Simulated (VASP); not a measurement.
# La2Al3Ge (P-6m2) in VASP: notebook

Runs on La2Al3Ge. Level: PBEsol. Tasks: single point.

Everything below comes from runs of VASP 6.6.1. Logs are shortened: lines on timing, memory, paths and dates and some standing lists are left out, and cuts for length are marked.

## (1) The cell of the first run

Symmetry: P-6m2, No. 187, hexagonal system. The conventional cell has a = 4.308 Å, b = 4.308 Å, c = 8.695 Å, α = 90.00°, β = 90.00°, γ = 120.00°. Within 4.4 Å of La (site symmetry 3m) lie 3 Ge at 3.30 Å and 9 Al at 3.30 to 3.31 Å and 8 La at 4.31 to 4.36 Å. Within 3.4 Å of Al (site symmetry -6m2) lie 3 Al at 2.49 Å and 6 La at 3.31 Å. Al (site symmetry -6m2) has 3 Ge at 2.49 Å and 6 La at 3.30 Å within 3.3 Å. Al (site symmetry -6m2) has 3 Al at 2.49 Å and 6 La at 3.31 Å within 3.4 Å. Within 3.3 Å of Ge (site symmetry -6m2) lie 3 Al at 2.49 Å and 6 La at 3.30 Å.

## (2) Single point, PBEsol

INCAR

```
SYSTEM = La2Al3Ge
PREC     = Accurate       ! precision mode
ENCUT    = 520            ! plane-wave cutoff, eV
EDIFF    = 1E-7           ! SCF threshold, eV
ISMEAR   = 1              ! smearing method
SIGMA    = 0.05           ! smearing width, eV
LREAL    = .FALSE.        ! projectors in reciprocal space
LASPH    = .TRUE.         ! aspherical terms in the spheres
NELM     = 60             ! most SCF steps
ALGO     = Normal         ! electronic algorithm
ISIF     = 2              ! what is computed and relaxed
LWAVE    = .FALSE.        ! write WAVECAR
LCHARG   = .FALSE.        ! write CHGCAR
GGA      = PS             ! functional
NBANDS   = 32             ! bands
```

KPOINTS

```
regular mesh
0
G
  6 6 3
  0 0 0
```

POSCAR

```
La2Al3Ge
1.0
    4.3078073004      0.0000000000      0.0000000000
   -2.1539031604      3.7306704302      0.0000000000
    0.0000000000      0.0000000000      8.6949042596
La Al Ge
2 3 1
Direct
    0.6666666667      0.3333333333      0.2494100000
    0.6666666667      0.3333333333      0.7505900000
    0.0000000000      0.0000000000      0.5000000000
    0.3333333333      0.6666666667      0.0000000000
    0.3333333333      0.6666666667      0.5000000000
    0.0000000000      0.0000000000      0.0000000000
```

Potentials or basis: VASP PAW PBE potentials, release 64 (La, Al, Ge_d).

Launch:

```sh
cat potpaw_PBE.64/La/POTCAR potpaw_PBE.64/Al/POTCAR potpaw_PBE.64/Ge_d/POTCAR > POTCAR
mpirun -np 1 vasp_std > vasp.out
```

OUTCAR:

```text
SYSTEM = La2Al3Ge
   PREC = Accurate
   ENCUT = 520
   EDIFF = 1E-7
   ISMEAR = 1
   LREAL = .FALSE.
   LASPH = .TRUE.
   NELM = 60
   ISIF = 2
   GGA = PS

 ion  position               nearest neighbor table
   1  0.667  0.333  0.249-   6 3.30   4 3.30   4 3.30   6 3.30   4 3.30   6 3.30   3 3.31   5 3.31
                             5 3.31   3 3.31   5 3.31   3 3.31
   2  0.667  0.333  0.751-   6 3.30   4 3.30   4 3.30   6 3.30   4 3.30   6 3.30   3 3.31   5 3.31
                             5 3.31   3 3.31   5 3.31   3 3.31
   3  0.000  0.000  0.500-   5 2.49   5 2.49   5 2.49   1 3.31   2 3.31   2 3.31   1 3.31   2 3.31
                             1 3.31
   4  0.333  0.667  0.000-   6 2.49   6 2.49   6 2.49   1 3.30   2 3.30   1 3.30   2 3.30   1 3.30
                             2 3.30
   5  0.333  0.667  0.500-   3 2.49   3 2.49   3 2.49   1 3.31   2 3.31   1 3.31   2 3.31   1 3.31
                             2 3.31
   6  0.000  0.000  0.000-   4 2.49   4 2.49   4 2.49   1 3.30   2 3.30   2 3.30   1 3.30   2 3.30
                             1 3.30

  LATTYP: Found a hexagonal cell.
 ALAT       =     4.3078073004
 C/A-ratio  =     2.0184060366

  Lattice vectors:

 A1 = (   4.3078073004,   0.0000000000,   0.0000000000)
 A2 = (  -2.1539031604,   3.7306704302,   0.0000000000)
 A3 = (   0.0000000000,   0.0000000000,   8.6949042596)

Analysis of symmetry for initial positions (statically):
=====================================================================
 Subroutine PRICEL returns:
 Original cell was already a primitive cell.

 Routine SETGRP: Setting up the symmetry group for a
 hexagonal supercell.

 Subroutine GETGRP returns: Found 12 space group operations
 (whereof 12 operations were pure point group operations)
 out of a pool of 24 trial point group operations.

The static configuration has the point symmetry D_3h.

Analysis of symmetry for dynamics (positions and initial velocities):
=====================================================================
 Subroutine PRICEL returns:
 Original cell was already a primitive cell.

 Routine SETGRP: Setting up the symmetry group for a
 hexagonal supercell.

 Subroutine GETGRP returns: Found 12 space group operations
 (whereof 12 operations were pure point group operations)
 out of a pool of 24 trial point group operations.

The dynamic configuration has the point symmetry D_3h.

 Subroutine INISYM returns: Found 12 space group operations
[... 94 lines left out ...]
   EDIFF  = 0.1E-06   stopping-criterion for ELM
   LREAL  =      F    real-space projection
   EDIFFG = 0.1E-05   stopping-criterion for IOM
   NSW    =      0    number of steps for IOM
   IBRION =     -1    ionic relax: 0-MD 1-quasi-New 2-CG
   NFREE  =      0    steps in history (QN), initial steepest desc. (CG)
   ISIF   =      2    stress and relaxation
   ISYM   =      2    0-nonsym 1-usesym 2-fastsym
   POTIM  = 0.5000    time-step for ionic-motion
   TEBEG  =    0.0;   TEEND  =   0.0 temperature during run
   PSTRESS=    0.0 pullay stress
   NELECT =      45.0000    total number of electrons
   NUPDOWN=      -1.0000    fix difference up-down
   EMIN   =  10.00;   EMAX   =-10.00  energy-range for DOS
   EFERMI =   0.00;   METHOD = LEGACY
   ISMEAR =     1;   SIGMA  =   0.05  broadening in eV -4-tet -1-fermi 0-gaus
   EFERMI_NEDOS =   21; number of points for ismear=-14 and -15
   IALGO  =     38    algorithm
   IMIX   =      4    mixing-type and parameters
     AMIX     =   0.40;   BMIX     =  1.00
     AMIX_MAG =   1.60;   BMIX_MAG =  1.00
  volume/ion in A,a.u.               =      23.29       157.16
  Fermi-wavevector in a.u.,A,eV,Ry     =   1.122130  2.120517 17.132114  1.259175
  Thomas-Fermi vector in A             =   2.258788
   LORBIT       =      0    0 simple, 1 ext, 2 COOP (PROOUT), +10 PAW based schemes
   GGA     = PS    functional components
   LHFCALC =     F    Hartree Fock is set to
   AEXX    =    0.0000 exact exchange contribution
   IVDW    =     0    specifies the selected vdW correction
   LEPSILON=     F    determine dielectric tensor
   LRPA    =     F    only Hartree local field effects (RPA)
 non-spin polarized calculation
 Methfessel and Paxton  Order N= 1 SIGMA  =   0.05
  energy-cutoff  :      520.00
  volume of cell :      139.74
 maximum number of plane-waves:      3780
   NGX = 17   NGY = 17   NGZ = 33

 number of electron      45.0000003 magnetization

 Free energy of the ion-electron system (eV)
  ---------------------------------------------------
  ext. energy  EPLUGINS =         0.00000000
  ---------------------------------------------------
  free energy    TOTEN  =       -31.33259039 eV

  energy without entropy =      -31.33108995  energy(sigma->0) =      -31.33209024

 E-fermi :   7.2123     XC(G=0): -10.1695

 val. band max:        7.1914856494   @ k =   0.1667  -0.0000   0.3333
 cond. band min:       7.2285557687   @ k =   0.1667   0.1667   0.0000
 fundamental gap:      0.0370701193
 Fermi energy:         7.2123338285

 k-point     1 :       0.0000    0.0000    0.0000
  band No.  band energies     occupation
      1     -24.9528      2.00000
      2     -24.9385      2.00000
      3     -16.8709      2.00000
      4     -16.8709      2.00000
      5     -16.8164      2.00000
      6     -16.8164      2.00000
[... 479 lines left out ...]
     31       9.7818      0.00000
     32       9.8190      0.00000

------------------------ aborting loop because EDIFF is reached ----------------------------------------

  FORCE on cell =-STRESS in cart. coord.  units (eV):
  Direction    XX          YY          ZZ          XY          YZ          ZX
  --------------------------------------------------------------------------------------
  -------------------------------------------------------------------------------------
  Total        1.9327369      1.9327368      0.9450821      0.0000003     -0.0000000      0.0000000
  in kB       22.1602865     22.1602850     10.8360791      0.0000029     -0.0000000      0.0000000
  external PRESSURE =      18.3855502 kB  Pullay stress =       0.0000000 kB

 VOLUME and BASIS-vectors are now :
 -----------------------------------------------------------------------------
  energy-cutoff  :      520.00
  volume of cell :      139.74
      direct lattice vectors                 reciprocal lattice vectors
     4.307807300  0.000000000  0.000000000     0.232136660  0.134024137  0.000000000
    -2.153903160  3.730670430  0.000000000     0.000000000  0.268048336  0.000000000
     0.000000000  0.000000000  8.694904260     0.000000000  0.000000000  0.115009892

 POSITION                                       TOTAL-FORCE (eV/Angst)
 -----------------------------------------------------------------------------------
      2.15390      1.24356      2.16860         0.000000      0.000000     -0.080795
      2.15390      1.24356      6.52631         0.000000      0.000000      0.080795
      0.00000      0.00000      4.34745         0.000000      0.000000      0.000000
      0.00000      2.48711      0.00000        -0.000000      0.000000      0.000000
      0.00000      2.48711      4.34745         0.000000      0.000000      0.000000
      0.00000      0.00000      0.00000         0.000000     -0.000000      0.000000
 -----------------------------------------------------------------------------------
    total drift:                               -0.000001     -0.000001      0.000000

  FREE ENERGIE OF THE ION-ELECTRON SYSTEM (eV)
  ---------------------------------------------------
  free  energy   TOTEN  =       -31.3325903852 eV

  energy  without entropy=      -31.3310899511  energy(sigma->0) =      -31.33209024
```

OSZICAR:

```text
N       E                     dE             d eps       ncg     rms          rms(c)
DAV:   1     0.472673777802E+03    0.47267E+03   -0.17199E+04   904   0.217E+03
DAV:   2     0.662252363075E+02   -0.40645E+03   -0.38160E+03  1136   0.460E+02
DAV:   3    -0.242561456800E+02   -0.90481E+02   -0.87878E+02  1296   0.208E+02
DAV:   4    -0.308702696839E+02   -0.66141E+01   -0.64560E+01  1736   0.567E+01
DAV:   5    -0.314820899427E+02   -0.61182E+00   -0.61024E+00  1552   0.144E+01    0.558E+00
DAV:   6    -0.313823498037E+02    0.99740E-01   -0.23715E+00  1640   0.814E+00    0.289E+00
DAV:   7    -0.313401439796E+02    0.42206E-01   -0.25358E-01  1472   0.332E+00    0.111E+00
DAV:   8    -0.313319859007E+02    0.81581E-02   -0.47423E-02  1680   0.146E+00    0.278E-01
DAV:   9    -0.313323463343E+02   -0.36043E-03   -0.48254E-03  1576   0.433E-01    0.111E-01
DAV:  10    -0.313325178728E+02   -0.17154E-03   -0.12760E-03  1640   0.237E-01    0.532E-02
DAV:  11    -0.313325682338E+02   -0.50361E-04   -0.29043E-04  1608   0.931E-02    0.211E-02
DAV:  12    -0.313325838392E+02   -0.15605E-04   -0.71614E-05  1744   0.482E-02    0.154E-02
DAV:  13    -0.313325904308E+02   -0.65915E-05   -0.30579E-05  1528   0.309E-02    0.434E-03
DAV:  14    -0.313325904344E+02   -0.36362E-08   -0.94848E-06  1704   0.169E-02    0.198E-03
DAV:  15    -0.313325903673E+02    0.67084E-07   -0.14340E-06  1576   0.730E-03    0.523E-04
DAV:  16    -0.313325903852E+02   -0.17830E-07   -0.23977E-07  1008   0.313E-03
   1 F= -.31332590E+02 E0= -.31332090E+02  d E =-.150043E-02
```

stdout:

```text
POSCAR found type information on POSCAR LaAlGe
 POSCAR found :  3 types and       6 ions
 scaLAPACK will be used
 -----------------------------------------------------------------------------
|                                                                             |
|                                                                             |
|     You enforced a specific xc type in the INCAR file but a different       |
|     I HOPE YOU KNOW WHAT YOU ARE DOING!                                     |
|                                                                             |
 -----------------------------------------------------------------------------

 LDA part: xc-table for (Slater+PW92), standard interpolation
 POSCAR, INCAR and KPOINTS ok, starting setup
 FFT: planning ... GRIDC
 FFT: planning ... GRID_SOFT
 FFT: planning ... GRID
 WAVECAR not read
 entering main loop
```

Run time: 42 s. Hardware: 1 thread of Intel Xeon 6975P-C (Granite Rapids), shared host; peak memory 0.3 GiB.

Results:

```yaml
Free_energy: -31.3326 eV
Pressure: 1.8 GPa
Largest_force: 0.081 eV/Å
Band_gap_on_the_k_mesh: zero (an odd number of electrons rules out a gap without spin polarisation)
```

Forces in eV/Å, atoms in the order of the input:
```
La   0.000  0.000 -0.081
La   0.000  0.000  0.081
Al   0.000  0.000  0.000
Al   0.000  0.000  0.000
Al   0.000  0.000  0.000
Ge   0.000  0.000  0.000
```

Stress tensor (GPa, compression positive):
```
2.22 0.00 0.00
0.00 2.22 0.00
0.00 0.00 1.08
```

Caveat: the PAW data sets were made with another functional, which shifts forces and pressure a little; spin-orbit coupling is left out, which moves the levels of the heavy elements.

[end of part 1 of 2]

The gap in the log of VASP goes by the Fermi energy; the results here count the filled bands.